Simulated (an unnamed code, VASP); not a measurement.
**LiBr: VASP beside the unnamed code**

One calculation is typed for both programs; each brings its own data sets. How far apart do they land? The cell is taken from a series of runs on this material, whose earlier steps may have relaxed, scaled, displaced or heated it; both programs get it as it stands.

Program: the unnamed code. Level of theory: plane waves, with VASP 6.6.1 beside it; LDA. Results are calculated unless marked as measured.

**1. The starting structure**

Symmetry: P6_3mc, No. 186, hexagonal system. The conventional cell has a = 4.042 Å, b = 4.042 Å, c = 6.480 Å, α = 90.00°, β = 90.00°, γ = 120.00°. Nearest to Li lie 4 Br at 2.46 to 2.47 Å. Nearest to Br lie 4 Li at 2.46 to 2.47 Å. Farther neighbours and most contacts between anions are not listed.

**2. The unnamed code: zone-centre phonons, LDA**

Unnamed-code runs on norm-conserving files, of PseudoDojo where its log says so.

Second derivatives magnify differences that forces hide, and they need a tight electronic threshold.

Contents of input.yaml:

```yaml
crystal:
  lattice:
    - [4.0424376699, 0.0, 0.0]
    - [-2.021218835, 3.5008537154, 0.0]
    - [0.0, 0.0, 6.480186009]
  atoms:
    - { symbol: Li, position: [0.6666666667, 0.3333333333, 0.8777206589] }
    - { symbol: Li, position: [0.3333333333, 0.6666666667, 0.3777206589] }
    - { symbol: Br, position: [0.6666666667, 0.3333333333, 0.4972773411] }
    - { symbol: Br, position: [0.3333333333, 0.6666666667, 0.9972773411] }
kpoints:
  mp_grid: { grid: [6, 6, 4] }
hamiltonian:
  xc: lda
  pseudopotentials: { kind: nc, accuracy: standard }
scf:
  occupations: { method: fixed }
output:
  eigenvalues: true
basis:
  ecutwfc: 897.976
phonons:
  method: dfpt
  dielectric: true
  rigid_motions: translations
  raman: true
```

Command:

```console
$ dft run input.yaml --threads 8 --pin off --max-ram 16384MiB --backend cpu --events-out ev --progress --plain --runs-dir out
```

The program printed:

```text
Warning: basis.ecutwfc = 897.976 eV is below the records' recommended 1006.821291 eV, and the density's cutoff is lower with it unless basis.ecutrho_ratio is high enough to keep the records' density cutoff: compare with a run at a higher cutoff
Engine: dft, aarch64-unknown-linux-gnu
Pseudopotentials: kind: nc
Pseudopotential: Li, nc, valence charge 3, recommended cutoff 1006.821291 eV (normal), Li.nc.paw (PseudoDojo's, or run here from an input of PseudoDojo's; its table is named by hamiltonian.pseudopotentials.accuracy)
Pseudopotential: Br, nc, valence charge 7, recommended cutoff 598.650497 eV (normal), Br.nc.paw (PseudoDojo's, or run here from an input of PseudoDojo's; its table is named by hamiltonian.pseudopotentials.accuracy)
Functional definition: SPW92
  exchange = slater_x
  correlation = pw_c
Crystal: 4 atoms, lattice volume = 91.707 Å³
Basis set: ecut = 897.976 eV, 5599 PW (Γ), exchange–correlation on 80×80×128 points (8 copies of the dense FFT grid, shifted against one another)
Bands: 14, of which v1, the nominal top of the filled ones, is band 10 counted from 1 (9 counted from 0)
Symmetry: 12 space group operations
k-points: 47 of 144 (irreducible under 2 space group operations, time reversal used)
Non-local potential: Li, projectors of the file, l = 0: 2, l = 1: 2
Non-local potential: Br, projectors of the file, l = 0: 2, l = 1: 2, l = 2: 2
Initial density: superposition of atomic densities (chi_scale 0.1, normalization cell, long waves kept (reshape's long-wave potential 0.00 eV rms))
Initial wavefunctions: pseudopotential atomic-orbital guess
Functional: x = slater, c = lda
SCF iter   1: F=—  HF=-1252.860277 eV  |F-HF|=—  |Δ(HF+E_count)|=         —  Δρ=3.08e-2  dr2=7.20e-1  ethr=3.10e-3  ⟨swp⟩=5.0  Hψ=3363  notcnv=0  defer=93
preconditioner: auto → Resta (q_TF=auto, 2.117 Å⁻¹)  ε∞=2.8  [insulator: Δε(μ)=4.767 eV  Ē_g=11.577 eV  n_scr=22 (ndim 8)  ℏωp=15.5 eV  f_vac=0.000  ε∞_Penn≈2.8]
SCF iter   2: F=—  HF=-1252.582416 eV  |F-HF|=—  |Δ(HF+E_count)|=   2.78e-1  Δρ=1.51e-2  dr2=2.37e-1  ethr=3.10e-3  ⟨swp⟩=1.9  Hψ=1105  notcnv=0  defer=91
SCF iter   3: F=—  HF=-1252.465434 eV  |F-HF|=—  |Δ(HF+E_count)|=   1.17e-1  Δρ=2.69e-3  dr2=3.45e-3  ethr=1.19e-3  ⟨swp⟩=2.7  Hψ=1272  notcnv=0  defer=93
SCF iter   4: F=—  HF=-1252.466027 eV  |F-HF|=—  |Δ(HF+E_count)|=   5.93e-4  Δρ=3.05e-4  dr2=1.21e-4  ethr=1.72e-5  ⟨swp⟩=2.0  Hψ=753  notcnv=0  defer=93
SCF iter   5: F=—  HF=-1252.466065 eV  |F-HF|=—  |Δ(HF+E_count)|=   3.85e-5  Δρ=4.75e-5  dr2=2.27e-6  ethr=6.03e-7  ⟨swp⟩=2.5  Hψ=1151  notcnv=0  defer=93
SCF iter   6: F=—  HF=-1252.466115 eV  |F-HF|=—  |Δ(HF+E_count)|=   4.93e-5  Δρ=8.79e-6  dr2=8.03e-8  ethr=1.13e-8  ⟨swp⟩=2.5  Hψ=990  notcnv=0  defer=78
SCF iter   7: F=—  HF=-1252.466115 eV  |F-HF|=—  |Δ(HF+E_count)|=   1.91e-8  Δρ=3.09e-6  dr2=8.50e-9  ethr=4.01e-10  ⟨swp⟩=2.0  Hψ=1022  notcnv=0  defer=80
SCF iter   8: F=—  HF=-1252.466115 eV  |F-HF|=—  |Δ(HF+E_count)|=   2.59e-9  Δρ=5.43e-7  dr2=2.07e-10  ethr=4.25e-11  ⟨swp⟩=2.0  Hψ=965  notcnv=0  defer=80
SCF iter   9: F=-1252.466115 eV  HF=-1252.466115 eV  |F-HF|=2.27e-13  |Δ(HF+E_count)|=  3.30e-11  Δρ=6.87e-8  dr2=3.23e-12  ethr=1.00e-12  ⟨swp⟩=10.2  Hψ=4854  notcnv=0
SCF 1 converged in 9 iterations: F = -1252.466115 eV  dr2 = 3.23e-12
DFPT response loops at Γ: preconditioner auto → none (the input reference at scf.mixing.eps_inf says where Resta's filter doesn't serve); β = 0.50; Broyden in place of MSR1
── the response to a field inside a basis, on 10×10×6 k-points: an SCF that follows is theirs, and a resumed run solves both again ──
Bands: 11, of which v1, the nominal top of the filled ones, is band 10 counted from 1 (9 counted from 0)
k-points: 90 of 600 (irreducible under 4 space group operations, time reversal used)
Initial density: handed on by an earlier stage of this run
Initial wavefunctions: pseudopotential atomic-orbital guess (no wavefunctions were taken with the density)
Eigensolver: Dense (90 Hₖ)
SCF iter   1: F=—  HF=-1252.465939 eV  |F-HF|=—  |Δ(HF+E_count)|=         —  Δρ=2.18e-4  dr2=3.91e-6  ethr=1.00e-1
preconditioner: auto → Resta (q_TF=auto, 2.117 Å⁻¹)  ε∞=3.2  [insulator: Δε(μ)=5.015 eV  Ē_g=10.416 eV  n_scr=22 (ndim 8)  ℏωp=15.5 eV  f_vac=0.019  ε∞_Penn≈3.2]
SCF iter   2: F=—  HF=-1252.465939 eV  |F-HF|=—  |Δ(HF+E_count)|=   2.21e-7  Δρ=1.04e-4  dr2=8.86e-7  ethr=1.95e-8
SCF iter   3: F=—  HF=-1252.465939 eV  |F-HF|=—  |Δ(HF+E_count)|=   4.65e-8  Δρ=2.37e-6  dr2=2.13e-9  ethr=4.43e-9
SCF iter   4: F=-1252.465939 eV  HF=-1252.465939 eV  |F-HF|=9.32e-12  |Δ(HF+E_count)|=   2.04e-9  Δρ=1.84e-7  dr2=3.68e-11  ethr=1.06e-11
SCF 1 converged in 4 iterations: F = -1252.465939 eV  dr2 = 3.68e-11
DFPT response loops at Γ: mixed as the last ones told, above
DFPT response loops at Γ: mixed as the last ones told, above
SCF converged after 9 iterations
Free energy (F): -1252.466115 eV
Harris-Foulkes:  -1252.466115 eV  (|F-HF|=2.27e-13)
Internal energy: -1252.466115 eV  (E = F + TS)
E sigma→0 (E₀):  -1252.466115 eV
Fermi energy:    0.606295 eV
--- Per-component energies (eV) ---
  E_band       = -223.689828
  E_kinetic    = 520.344069
  E_local      = -741.984373  (includes V_loc(G=0)·N_el)
  E_nonlocal   = -118.684031
  E_hartree    = 216.309580
  E_xc         = -370.119793
  E_vxc        = -315.984629  (∫ρ·V_xc dr)
  E_ewald      = -758.331567
  E_smearing   = -0.000000  (= −TS)
  E_closure    = 0.000000  (closes the sum)
  Σ components = -1252.466115   (vs F -1252.466115, Δ=0.00e0)
--- Band table (eV; the first three rows and the last of 47) ---
  k-point 0: bands = [... 6 lower, 0.1026, 0.5229, 0.5229, 0.6063, 5.4297, 7.4286, 9.0470, 9.0470]
  k-point 1: bands = [... 6 lower, 0.1611, 0.1611, 0.4581, 0.4581, 5.9320, 7.3075, 9.0759, 9.0759]
  k-point 2: bands = [... 6 lower, 0.3064, 0.3064, 0.3064, 0.3064, 6.8097, 6.8097, 9.3106, 9.3106]
  k-point 46: bands = [... 6 lower, -0.8174, -0.4682, -0.2748, 0.0684, 7.1457, 7.7647, 8.6464, 9.4005]
--- Phonons (Γ-DFPT): 4 representative perturbations + reference, on 47 of 144 k-points (Σ response iterations 16) ---
  k mesh reduced under 2 symmetry operations, with k and −k counted as one. Each operation leaves every solved perturbation unchanged. A smaller set is not considered because the run solves the response to a homogeneous field
  ASR residual: 7.026e-5 → 0.000e0 eV/Å²; symmetrization residual: 5.292e-7 eV/Å²
  ASR residual per site (eV/Å²): 3.16e-5 3.16e-5 7.03e-5 7.03e-5
  Γ frequencies (cm⁻¹): 0.00 0.00 0.00 42.00 42.00 116.00 307.50 320.31 320.31 323.38 323.38 359.41
  ε∞ (high-frequency dielectric tensor):
        2.939915     0.000000    -0.000000
        0.000000     2.939915     0.000000
       -0.000000    -0.000000     2.985936
  ε⁰ (static dielectric tensor: ions relaxed, cell fixed):
        4.504580     0.000000    -0.000000
        0.000000     4.504580     0.000000
       -0.000000     0.000000     4.810881
  ε⁰ − ε∞ (ionic part):
        1.564665     0.000000    -0.000000
        0.000000     1.564665     0.000000
       -0.000000     0.000000     1.824945
  softest optical mode at Γ: 42.00 cm⁻¹; the repairs (sum rule, projections) moved no ω² at Γ by more than (1.22 cm⁻¹)²
  Born effective charges Z* (e; rows j = field, columns β = displacement):
    site 0:
         0.98671    0.00000    0.00000
         0.00000    0.98671    0.00000
         0.00000   -0.00000    1.01331
    site 1:
         0.98671    0.00000   -0.00000
         0.00000    0.98671    0.00000
        -0.00000    0.00000    1.01331
    site 2:
        -0.98671   -0.00000   -0.00000
        -0.00000   -0.98671    0.00000
        -0.00000    0.00000   -1.01331
    site 3:
        -0.98671   -0.00000    0.00000
        -0.00000   -0.98671   -0.00000
         0.00000   -0.00000   -1.01331
  Z* charge neutrality: 5.796e-4 e pre-enforcement
  solved inside a basis spanned on kpoints, on 10×10×6 k-points: ε∞ is read to err by 6.3e-3, Z* by 7.6e-3 e (field_mesh: kpoints solves on kpoints); Z* is corrected for what the basis lacks
  Raman tensors (in the event stream and the table raman_tensors.tsv): an entry may err by 1.6e-3 Å², one of the second-order susceptibility by 3.4e-3 pm/V (basis, points and sum rule); their sum over the sites missed zero by 3.256e-5 Å² ahead of its enforcement
  optical modes at Γ without the LO–TO term, one row a degenerate level:
      ω (cm⁻¹)  modes    IR ((D/Å)²/amu)  static Raman (Å⁴/amu)  depolarisation
         42.00      2             0.0000                 0.1646           0.750
        116.00      1             0.0000                 0.0000               —
        307.50      1             7.4198                 5.3939           0.710
        320.31      2             0.0000                 3.0681           0.750
        323.38      2            14.0707                 1.9855           0.750
        359.41      1             0.0000                 0.0000               —
  optical modes at Γ + LO–TO along q̂ = [1.0000, 0.0000, 0.0000]:
      ω (cm⁻¹)  modes    IR ((D/Å)²/amu)  static Raman (Å⁴/amu)  depolarisation
         42.00      2             0.0000                 0.1646           0.750
        116.00      1             0.0000                 0.0000               —
        307.50      1             7.4198                 5.3939           0.710
        320.31      2             0.0000                 3.0681           0.750
        323.38      1             7.0354                 0.9927           0.750
        359.41      1             0.0000                 0.0000               —
        400.29      1             7.0354                 0.7392           0.750
  optical modes at Γ + LO–TO along q̂ = [0.0000, 1.0000, 0.0000]:
      ω (cm⁻¹)  modes    IR ((D/Å)²/amu)  static Raman (Å⁴/amu)  depolarisation
         42.00      2             0.0000                 0.1646           0.750
        116.00      1             0.0000                 0.0000               —
        307.50      1             7.4198                 5.3939           0.710
        320.31      2             0.0000                 3.0681           0.750
        323.38      1             7.0354                 0.9927           0.750
        359.41      1             0.0000                 0.0000               —
        400.29      1             7.0354                 0.7392           0.750
  optical modes at Γ + LO–TO along q̂ = [0.0000, 0.0000, 1.0000]:
      ω (cm⁻¹)  modes    IR ((D/Å)²/amu)  static Raman (Å⁴/amu)  depolarisation
         42.00      2             0.0000                 0.1646           0.750
        116.00      1             0.0000                 0.0000               —
        320.31      2             0.0000                 3.0681           0.750
        323.38      2            14.0707                 1.9855           0.750
        359.41      1             0.0000                 0.0000               —
        390.32      1             7.4198                 3.5360           0.727
```

The job ended after 87 s (8 threads of Arm Neoverse V2, shared host; peak memory 2.6 GiB).

In the SCF lines HF is the Harris–Foulkes energy and dr2 the Hartree energy of the density residual, in eV; the loop may stop once dr2 is under the threshold and the program's other checks hold. Hψ counts applications of the Hamiltonian.

(Continued in part 2 of 3.)

[Lines on the potential files, build, host, timing and source positions are cut from VASP's logs without a mark.]

[Logs are printed without paths, hosts, clocks, repeated set-up lines and the standing remarks that a program may print on its own settings, such as how far it seeks lower states.]

[Hosts, paths, dates, database ids (printed as entryN), source tags and the programs' standing remarks are cut or masked in the printed files.]

[VASP runs that did not converge can be left out without a line of their own.]
